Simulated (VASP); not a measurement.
# Lattice of LaSi3Ru across functionals and dispersion corrections

Aim: relax LaSi3Ru at several levels and hold each cell against experiment. The levels: LDA, PBEsol, r2SCAN, r2SCAN + rVV10, optB88-vdW and optB86b-vdW. The start is a computed cell from the Materials Project.

Method: LDA; plane waves and PAW (La, Si, Ru_pv), in the first sound run; inputs show where later runs differ, in VASP 6.6.1.

**Measured values to reproduce.**

For LaRuSi3, BaNiSn3-type tetragonal (arc melted, annealed at 900 C), “Signatures of spin-glass behavior in the induced magnetic moment system PrRuSi3” (2014, arxiv:1407.5209) gives, by powder X-ray diffraction, Rietveld: lattice constant a 4.263 ± 0.001 Å; lattice constant c 9.944 ± 0.001 Å.

**1. Starting point**

Before any relaxation, the start is as follows. The structure is tetragonal, space group I4mm (No. 107). Conventional cell: a = 4.265 Å, b = 4.265 Å, c = 9.964 Å, α = 90.00°, β = 90.00°, γ = 90.00°. Nearest to La lie 12 Si at 3.12 to 3.37 Å and 5 Ru at 3.39 to 3.42 Å. Si has 1 Ru at 2.37 Å and 4 Si at 2.65 Å and 4 La at 3.12 Å nearest. Nearest to Si lie 2 Ru at 2.38 Å and 6 Si at 2.65 to 3.02 Å and 4 La at 3.19 to 3.37 Å. Nearest to Ru lie 5 Si at 2.37 to 2.38 Å and 5 La at 3.39 to 3.42 Å. Farther neighbours are not listed.

Structure file:

```cif
data_structure
_symmetry_space_group_name_H-M 'P 1'
_symmetry_Int_Tables_number 1
_cell_length_a 5.8241
_cell_length_b 5.8241
_cell_length_c 5.8241
_cell_angle_alpha 137.038
_cell_angle_beta 137.038
_cell_angle_gamma 62.380
_cell_volume 90.65
loop_
_atom_site_label
_atom_site_type_symbol
_atom_site_fract_x
_atom_site_fract_y
_atom_site_fract_z
_atom_site_occupancy
La1 La 0.99929 0.99929 0.00000 1
Si2 Si 0.41773 0.41773 0.00000 1
Si3 Si 0.26066 0.76066 0.50000 1
Si4 Si 0.76066 0.26066 0.50000 1
Ru5 Ru 0.65565 0.65565 0.00000 1
```

**2. Relaxation with LDA**

Properties are meant for the cell that this level of theory prefers, so cell and atoms are relaxed first (ISIF = 3) until forces and stress are small; EDIFFG sets the threshold. LDA, the lowest rung, knows the local density alone.

INCAR

```
SYSTEM = LaSi3Ru
PREC = Accurate
ENCUT = 520
EDIFF = 1E-06
NELM = 100
ISMEAR = -1
SIGMA = 0.05
LREAL = .FALSE.
ALGO = Normal
GGA = CA
NBANDS = 24
LASPH = .TRUE.
LORBIT = 11
LWAVE = .FALSE.
LCHARG = .FALSE.
KPAR = 4
IBRION = 2
NSW = 60
ISIF = 3
EDIFFG = -0.01
```

POSCAR

```
LaSi3Ru
1.0
   -2.1327286600      2.1327286600      4.9822326100
    2.1327286600     -2.1327286600      4.9822326100
    2.1327286600      2.1327286600     -4.9822326100
La Si Ru
1 3 1
Direct
    0.9992937100      0.9992937100      0.0000000000
    0.4177275300      0.4177275300      0.0000000000
    0.2606647200      0.7606647200      0.5000000000
    0.7606647200      0.2606647200      0.5000000000
    0.6556503100      0.6556503100      0.0000000000
```

KPOINTS

```
Automatic mesh
0
Gamma
9 9 9
0 0 0
```

The projector-augmented-wave data sets are La, Si and Ru_pv (PBE family, release 64).

Started as:

```
$ mpirun -np 4 vasp_std
```

The log of the run:

```text
[banner, memory and clock lines left out]
running    4 mpi-ranks, on    1 nodes
 distrk:  each k-point on    1 cores,    4 groups
 distr:  one band on    1 cores,    1 groups

 POSCAR found type information on POSCAR LaSiRu
 POSCAR found :  3 types and       5 ions
|                                                                             |
|               ----> ADVICE to this user running VASP <----                  |
|                                                                             |
|     You enforced a specific xc type in the INCAR file but a different       |
|     [... a line on the potential file left out ...]
|     I HOPE YOU KNOW WHAT YOU ARE DOING!                                     |
|                                                                             |

 LDA part: xc-table for (Slater(with rela. corr.)+CA(PZ))
 , standard interpolation
 POSCAR, INCAR and KPOINTS ok, starting setup
 FFT: planning ... GRIDC
 FFT: planning ... GRID_SOFT
 FFT: planning ... GRID
 WAVECAR not read
 entering main loop
       N       E                     dE             d eps       ncg     rms          rms(c)
DAV:   1     0.314063407509E+03    0.31406E+03   -0.16145E+04  4072   0.197E+03
DAV:   2     0.709064971467E+01   -0.30697E+03   -0.29680E+03  4128   0.372E+02
DAV:   3    -0.359988855206E+02   -0.43090E+02   -0.42025E+02  5712   0.142E+02
DAV:   4    -0.387185710063E+02   -0.27197E+01   -0.26306E+01  6040   0.356E+01
DAV:   5    -0.388647001170E+02   -0.14613E+00   -0.14578E+00  5336   0.689E+00    0.158E+01
DAV:   6    -0.385994179819E+02    0.26528E+00   -0.14231E+01  5168   0.224E+01    0.547E+00
DAV:   7    -0.379599228322E+02    0.63950E+00   -0.65071E+00  5360   0.176E+01    0.506E+00
DAV:   8    -0.378779764781E+02    0.81946E-01   -0.65763E-01  5312   0.549E+00    0.104E+00
DAV:   9    -0.378663298945E+02    0.11647E-01   -0.16745E-01  5776   0.240E+00    0.460E-01
DAV:  10    -0.378643491642E+02    0.19807E-02   -0.13589E-02  5184   0.798E-01    0.126E-01
DAV:  11    -0.378644367404E+02   -0.87576E-04   -0.17182E-03  6160   0.266E-01    0.550E-02
DAV:  12    -0.378644409527E+02   -0.42124E-05   -0.50023E-05  5464   0.496E-02    0.173E-02
DAV:  13    -0.378644400803E+02    0.87246E-06   -0.18075E-05  5776   0.291E-02    0.533E-03
DAV:  14    -0.378644398915E+02    0.18881E-06   -0.15363E-06  3616   0.966E-03
   1 F= -.37864440E+02 E0= -.37856770E+02  d E =-.378644E+02
 curvature:   0.00 expect dE= 0.000E+00 dE for cont linesearch  0.000E+00
 trial: gam= 0.00000 g(F)=  0.272E-02 g(S)=  0.200E+00 ort = 0.000E+00 (trialstep = 0.100E+01)
 search vector abs. value=  0.202E+00
 bond charge predicted
       N       E                     dE             d eps       ncg     rms          rms(c)
DAV:   1    -0.406423883736E+02   -0.27779E+01   -0.53232E+01  4760   0.663E+01    0.200E+01
DAV:   2    -0.396112228212E+02    0.10312E+01   -0.43315E+01  4384   0.458E+01    0.114E+01
DAV:   3    -0.378488675748E+02    0.17624E+01   -0.98348E+00  5184   0.282E+01    0.275E+00
DAV:   4    -0.378525149235E+02   -0.36473E-02   -0.12164E+00  5488   0.673E+00    0.164E+00
DAV:   5    -0.378589679832E+02   -0.64531E-02   -0.38235E-01  6080   0.396E+00    0.218E+00
DAV:   6    -0.378363188728E+02    0.22649E-01   -0.13893E-01  6296   0.248E+00    0.304E-01
DAV:   7    -0.378373139945E+02   -0.99512E-03   -0.98021E-03  5680   0.508E-01    0.246E-01
DAV:   8    -0.378375595832E+02   -0.24559E-03   -0.94189E-04  6072   0.254E-01    0.102E-01
DAV:   9    -0.378374544772E+02    0.10511E-03   -0.68466E-04  5840   0.191E-01    0.381E-02
DAV:  10    -0.378374553767E+02   -0.89950E-06   -0.12021E-04  6088   0.742E-02    0.724E-03
DAV:  11    -0.378374558451E+02   -0.46835E-06   -0.97336E-06  5368   0.192E-02
   2 F= -.37837456E+02 E0= -.37830553E+02  d E =0.269840E-01
[...]
3 F= -.37911264E+02 E0= -.37903978E+02  d E =-.468238E-01
[...]
4 F= -.37911265E+02 E0= -.37903986E+02  d E =-.468248E-01
[...]
5 F= -.37911868E+02 E0= -.37904623E+02  d E =-.603570E-03
[...]
6 F= -.37911902E+02 E0= -.37904671E+02  d E =-.637522E-03
[...]
7 F= -.37911906E+02 E0= -.37904672E+02  d E =-.640984E-03
[...]
8 F= -.37912000E+02 E0= -.37904782E+02  d E =-.942332E-04
 trial-energy change:   -0.000094  1 .order   -0.000092   -0.000208    0.000025
 step:   0.8517(harm=  0.8517)  dis= 0.00062  next Energy=   -37.911999 (dE=-0.929E-04)
 bond charge predicted
       N       E                     dE             d eps       ncg     rms          rms(c)
DAV:   1    -0.379120058615E+02   -0.59764E-05   -0.20422E-04  5112   0.157E-01    0.175E-02
DAV:   2    -0.379120036039E+02    0.22576E-05   -0.40833E-05  5672   0.484E-02    0.105E-02
DAV:   3    -0.379120017886E+02    0.18152E-05   -0.12004E-05  4784   0.247E-02    0.432E-03
DAV:   4    -0.379120013147E+02    0.47397E-06   -0.18883E-06  3648   0.110E-02
   9 F= -.37912001E+02 E0= -.37904781E+02  d E =-.956803E-04
 curvature:  -0.50 expect dE=-0.326E-04 dE for cont linesearch -0.556E-07
 trial: gam= 0.30334 g(F)=  0.843E-05 g(S)=  0.575E-04 ort =-0.534E-05 (trialstep = 0.932E+00)
 search vector abs. value=  0.860E-04
 reached required accuracy - stopping structural energy minimisation
```

Elapsed: 5.6 min, on 4 MPI ranks of Intel Xeon 6975P-C (Granite Rapids), shared host; peak memory 1.7 GiB.

The logs omit lines about the potential files and the build; timing stands in the text.

Parts of OUTCAR (step 2):

```text
ion  position               nearest neighbor table
   1  0.999  0.999  0.000-   2 3.12   2 3.12   2 3.12   2 3.12   4 3.19   4 3.19   3 3.19   3 3.19
                             4 3.37   3 3.37   4 3.37   3 3.37   5 3.39   5 3.39   5 3.39   5 3.39
   2  0.418  0.418  0.000-   5 2.37   4 2.65   3 2.65   3 2.65   4 2.65   1 3.12   1 3.12   1 3.12
                             1 3.12
   3  0.261  0.761  0.500-   5 2.38   5 2.38   2 2.65   2 2.65   4 3.02   4 3.02   4 3.02   4 3.02
                             1 3.19   1 3.19   1 3.37   1 3.37
   4  0.761  0.261  0.500-   5 2.38   5 2.38   2 2.65   2 2.65   3 3.02   3 3.02   3 3.02   3 3.02
                             1 3.19   1 3.19   1 3.37   1 3.37
   5  0.656  0.656  0.000-   2 2.37   4 2.38   3 2.38   3 2.38   4 2.38   1 3.39   1 3.39   1 3.39
                             1 3.39   1 3.42

  LATTYP: Found a body centered tetragonal cell.
 ALAT       =     4.2654573200
 C/A-ratio  =     2.3360836770

 Subroutine GETGRP returns: Found  8 space group operations
 (whereof  8 operations were pure point group operations)

The static configuration has the point symmetry C_4v.

 Found     75 irreducible k-points:

   k-points           NKPTS =     75   k-points in BZ     NKDIM =     75   number of bands    NBANDS=     24

   dimension x,y,z NGX =    48 NGY =   48 NGZ =   48
   dimension x,y,z NGXF=    96 NGYF=   96 NGZF=   96

   ENCUT  =  520.0 eV  38.22 Ry    6.18 a.u.  10.83 10.83 10.83*2*pi/ulx,y,z

   NELECT =      37.0000    total number of electrons

 k-points in reciprocal lattice and weights: Automatic mesh
   0.00000000  0.00000000  0.00000000       0.001
   0.11111111  0.00000000  0.00000000       0.011
   0.22222222  0.00000000  0.00000000       0.011
   0.33333333 -0.00000000  0.00000000       0.011
   0.44444444  0.00000000  0.00000000       0.011
   0.11111111  0.11111111  0.00000000       0.011
   0.22222222  0.11111111 -0.00000000       0.022
   0.33333333  0.11111111  0.00000000       0.022
   0.44444444  0.11111111 -0.00000000       0.022
[...]
-0.44444444  0.44444444  0.44444444       0.005
  -0.44444444 -0.44444444  0.44444444       0.003

 average (electrostatic) potential at core
       1 -93.3623       2 -78.8158       3 -78.9603       4 -78.9603       5 -69.0389

 E-fermi :   9.7188

 k-point     1 :       0.0000    0.0000    0.0000
  band No.  band energies     occupation
    ...
     14       6.7848      2.00000
     15       7.6253      2.00000
     16       7.8905      2.00000
     17       8.8474      2.00000
     18       8.8474      2.00000
     19      10.3022      0.00002
     20      10.3022      0.00002
     21      11.4830      0.00000
     22      12.1158      0.00000
     23      12.2123      0.00000
    ...

 k-point     2 :       0.1111    0.0000    0.0000
  band No.  band energies     occupation
    ...
     14       7.1366      2.00000
     15       7.5528      2.00000
     16       7.8550      2.00000
     17       8.8787      2.00000
     18       8.9235      2.00000
     19       9.8825      0.07298
     20      10.0137      0.00548
     21      11.5444      0.00000
     22      12.1197      0.00000
     23      12.2844      0.00000
    ...

 k-point     3 :       0.2222    0.0000    0.0000
  band No.  band energies     occupation
    ...
     15       7.7467      2.00000
     16       7.8174      2.00000
     17       8.7400      2.00000
     18       8.7764      2.00000
     19       9.5521      1.93113
     20       9.8044      0.30560
     21      11.4461      0.00000
     22      12.2036      0.00000
     23      12.2729      0.00000
     24      12.4243      0.00000

  Total       -0.0466104     -0.0466104     -0.0401468      0.0000000      0.0000000      0.0000000
  in kB       -0.8534957     -0.8534957     -0.7351392      0.0000000      0.0000000      0.0000000
  external PRESSURE =      -0.8140435 kB  Pullay stress =       0.0000000 kB

  energy-cutoff  :      520.00
  volume of cell :       87.50
      direct lattice vectors                 reciprocal lattice vectors
    -2.106514852  2.106514852  4.929497612     0.000000000  0.237358877  0.101430214
     2.106514852 -2.106514852  4.929497612     0.237358877  0.000000000  0.101430214
     2.106514852  2.106514852 -4.929497612     0.237358877  0.237358877  0.000000000

 POSITION                                       TOTAL-FORCE (eV/Angst)
 -----------------------------------------------------------------------------------
      0.00000      0.00000      9.85309        -0.000000     -0.000000      0.002522
      0.00000      0.00000      4.12049         0.000000      0.000000     -0.009137
      2.10651     -0.00000      2.57146        -0.000000      0.000000     -0.001218
     -0.00000      2.10651      2.57146         0.000000     -0.000000     -0.001218
      0.00000      0.00000      6.45773         0.000000      0.000000      0.009052
 -----------------------------------------------------------------------------------
    total drift:                               -0.000000     -0.000000      0.000309

  FREE ENERGIE OF THE ION-ELECTRON SYSTEM (eV)
  ---------------------------------------------------
  free  energy   TOTEN  =       -37.9120013147 eV

  energy  without entropy=      -37.8975612536  energy(sigma->0) =      -37.90478128

 reached required accuracy - stopping structural energy minimisation

 total charge
# of ion       s       p       d       f       tot
--------------------------------------------------
    1        2.044   5.619   0.814   0.167   8.644
    2        0.791   0.866   0.000   0.000   1.658
    3        0.780   0.844   0.000   0.000   1.624
    4        0.780   0.844   0.000   0.000   1.624
    5        0.389   6.314   6.303   0.000  13.006
--------------------------------------------------
tot          4.783  14.487   7.117   0.167  26.554

[... 3 further parts left out ...]
```

This run has no spin polarisation. Its electron count is odd, so without a moment it is a metal by construction. The PAW data sets were made with PBE, though LDA sets exist; this is a small mismatch. The run keeps the 8 symmetry operations of its start, so it cannot find a distortion of lower symmetry.

The steps of the relaxation:

| step | energy less that of the first step (eV) | largest force (eV/Å) | pressure (GPa) | volume (Å³) |
| --- | --- | --- | --- | --- |
| 1 | 0.0000 | 0.1908 | -4.64 | 90.65 |
| 2 | 0.0270 | 0.3227 | 6.62 | 83.93 |
| 3 | -0.0468 | 0.1187 | -0.08 | 87.59 |
| 4 | -0.0468 | 0.1218 | 0.02 | 87.53 |
| 5 | -0.0474 | 0.0321 | 0.02 | 87.47 |
| 6 | -0.0475 | 0.0436 | 0.04 | 87.44 |
| 7 | -0.0475 | 0.0421 | 0.05 | 87.45 |
| 8 | -0.0476 | 0.0077 | -0.09 | 87.50 |
| 9 | -0.0476 | 0.0091 | -0.08 | 87.50 |

| conventional cell, symmetrised | before | after | change |
| --- | --- | --- | --- |
| a (Å) | 4.265 | 4.213 | -1.2 % |
| b (Å) | 4.265 | 4.213 | -1.2 % |
| c (Å) | 9.964 | 9.859 | -1.1 % |
| volume (Å³/atom) | 18.13 | 17.50 | -3.5 % |

Final coordinates:

```xyz
5
Lattice="-2.1065 2.1065 4.9295 2.1065 -2.1065 4.9295 2.1065 2.1065 -4.9295" Properties=species:S:1:pos:R:3 pbc="T T T"
La    0.0000    0.0000    9.8531
Si    0.0000    0.0000    4.1205
Si    2.1065    0.0000    2.5715
Si    0.0000    2.1065    2.5715
Ru    0.0000    0.0000    6.4577
```

Numbers from this step:

| Item | Value |
| --- | --- |
| electrons | 37 |
| bands | 24 |
| irreducible k-points | 75 |
| symmetry operations | 8 |
| free energy (TOTEN) | -37.91 eV |
| energy at zero smearing | -37.90 eV |
| Fermi energy | 9.719 eV |
| pressure | -0.08140 GPa |
| metallic | yes |
| SCF cycles over all ionic steps | 65 |

It ends with a largest force of 0.009 eV/Å and a pressure of -0.08 GPa. The conventional cell has a = 4.213 and c = 9.859 Å.

(Continued in part 2 of 3.)

[Lines on the potential files, build, host, timing and source positions are cut from VASP's logs without a mark.]

[Logs are printed without paths, hosts, clocks, repeated set-up lines and the standing remarks that a program may print on its own settings, such as how far it seeks lower states.]

[Hosts, paths, dates, database ids (printed as entryN), source tags and the programs' standing remarks are cut or masked in the printed files.]

[A measured line is paired with the nearest computed mode of its activity, which favours agreement.]

[In band tables of VASP the shares of atoms and orbitals are scaled to a sum of 1 inside the atoms' spheres.]
